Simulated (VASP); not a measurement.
# A slab model of a single sheet of CdI2, part 2 of 2

Aim: model a single sheet of CdI2 by a slab and find how far its highest filled level lies below the vacuum.

VASP 6.6.1; PBEsol; plane waves and PAW (I, Cd).

So far. Step 2 (Relaxing the slab): The run ended after 5 ionic steps, 0.023 eV below its first step, once the forces on the free atoms met EDIFFG = -0.03. Step 3 (Vacuum level and density of states): The vacuum level lies 6.48 eV above the highest filled level at the upper face; both faces agree, as the slab has next to no dipole.

### Step 5. Tunnelling image, empty states within 1 eV

INCAR reads:

```
SYSTEM = CdI2
PREC = Normal
ENCUT = 300
EDIFF = 1E-05
NELM = 120
ISMEAR = 0
SIGMA = 0.05
LREAL = .FALSE.
ALGO = Fast
GGA = PS
NBANDS = 26
LWAVE = .FALSE.
LCHARG = .FALSE.
ISTART = 1
LPARD = .TRUE.
NBMOD = -2
EINT = -1.046 -0.026
LSEPB = .FALSE.
LSEPK = .FALSE.
```

POSCAR reads:

```
CdI2
1.0
    4.3463284610      0.0000000000      0.0000000000
   -2.1731642310      3.7640308610      0.0000000000
    0.0000000000      0.0000000000     18.4438929012
I Cd
2 1
Direct
    0.3333333330      0.6666666670      0.5895768949
    0.6666666670      0.3333333330      0.4104000062
    0.0000000000      0.0000000000      0.5000037559
```

KPOINTS reads:

```
Automatic mesh
0
Gamma
6 6 1
0 0 0
```

PAW data sets: I and Cd (PBE family, release 64).

The WAVECAR or CHGCAR of an earlier step is read.

On the command line:

```sh
$ mpirun -np 2 vasp_std
```

Wall time 1.6 s (2 MPI ranks of AMD EPYC 7R43, shared host); 2.1 s of CPU time.

Local density of states in the window along a and b. Constant height, 2.5 Å above the top atom.

Ten even steps from '_' (3.15 × 1e-4 e/Å³) to '@' (6.41 × 1e-4 e/Å³), each cell a mean:
```
________....::----==++****####%%%%%%%%%%######**++++==--::::....________
____....::::--==++****####%%%%@@@@@@@@%%%%%%##****++==--::::....________
__....::--==++++**##%%%%@@@@@@@@@@@@@@@@%%%%##****++==--::::....________
..::----==++**####%%@@@@@@@@@@@@@@@@@@@@%%%%####**++==--::::......__....
::--==++****##%%%%@@@@@@@@@@@@@@@@@@@@@@%%%%####**++==--::::..........::
--==++**##%%%%@@@@@@@@@@@@@@@@@@@@@@@@@@%%%%##****++==--::::......::::--
==++**##%%%%@@@@@@@@@@@@@@@@@@@@@@@@@@@@%%%%##**++====--::::::::::::--==
++**##%%%%@@@@@@@@@@@@@@@@@@@@@@@@@@@@@@%%####**++==----::::::::::--==++
**##%%%%@@@@@@@@@@@@@@@@@@@@@@@@@@@@@@%%%%##**++==----::::::::::--====++
##%%%%@@@@@@@@@@@@@@@@@@@@@@@@@@@@@@%%####**++==----::::::::::----==++**
##%%%%@@@@@@@@@@@@@@@@@@@@@@@@@@%%%%####**++==----::::::::::::--==++++**
####%%%%%%@@@@@@@@@@@@@@@@%%%%%%####**++====--::::::....::::----==++++**
**####%%%%%%%%%%%%%%%%%%%%####****++++==----::::........::::----==++++**
******##################******++++==----::::............::::----====++++
++++++++++******++++++++++======----::::::..............::::::----====++
========================--------::::::::................::::::--------==
------------------------::::::::::::::::::........::::::::::::::::::----
::::::::::::::::::::::::::::::::::::::::::::::::::::::::::::::::::::::::
......................::::::::::--------------------::::::::::..........
______________......::::::------==================------::::........____
______________....::::----====++++++++**++++++++====----::::....________
__________....::::----==++++******########****++++====--::::....________
```
Columns: along a (fractional) from 0 to 0.972; rows upwards: along b (fractional) from 0 to 0.972.

Partial charge density in the ca plane at fractional y = 0.000, with atoms of Cd within 0.2 Å of it. It is the smooth field of the valence electrons, not physical close to the nuclei.

Ten even steps from '0' (-9.75 × 1e-2 Å⁻³) to '9' (8.23 × 1e-2 Å⁻³), each cell a mean:
```
55555555555555555568953897555555555555555555
55555555555555555567999986555555555555555555
55555555555555555556788765555555555555555555
55555555555555556666566656666555555555555555
55555555555555566776555566776555555555555555
55555555555555566776555556766555555555555555
55555555555555556665677665665555555555555555
55555555555555555556899976555555555555555555
55555555555555555568987997555555555555555555
55555555555555555569920697655555555555555555
```
Columns run along c (18.4 Å), rows up along a (4.3 Å). Atoms in or near the plane, at fractional coordinates: Cd at (0.50, 0.00).

Shared out to the nearest atoms, the partial charge density (by size) has 54 % on I; its largest share on one atom is 46 % (Cd3), and it takes 3 of the 3 atoms to pass 80 %.

Between its 5th and 95th percentile the partial density varies by a factor of 1.9, which sets the contrast of the image.

### Step 6. Derived quantities

This step: slab, PBEsol; plane waves and PAW (VASP 6.6.1).

Derived from the runs above.

This step gave:

| Quantity | Value |
| --- | --- |
| ionisation potential at the upper face | 6.481 eV |

### Step 7. Results

| Quantity | Value |
| --- | --- |
| ionisation potential of the slab | 6.48 eV |

In words: The ionisation potential is 6.48 eV at both faces. The atom that ends on top (I) moved inwards by 0.07 Å, counted from the mean of all atoms. Semilocal band edges put the ionisation potential too low and the gap too small. Spin-orbit coupling is left out, which matters for the heavy elements here. The cell in the plane was kept as given and was not relaxed here. The slab has a gap, so the level below the vacuum is counted from the highest filled level.

[Lines on the potential files, build, host, timing and source positions are cut from VASP's logs without a mark.]

[Logs are printed without paths, hosts, clocks, repeated set-up lines and the standing remarks that a program may print on its own settings, such as how far it seeks lower states.]

[Hosts, paths, dates, database ids (printed as entryN), source tags and the programs' standing remarks are cut or masked in the printed files.]

[In band tables of VASP the shares of atoms and orbitals are scaled to a sum of 1 inside the atoms' spheres.]

[Runs that stopped without an error message from VASP are left out.]
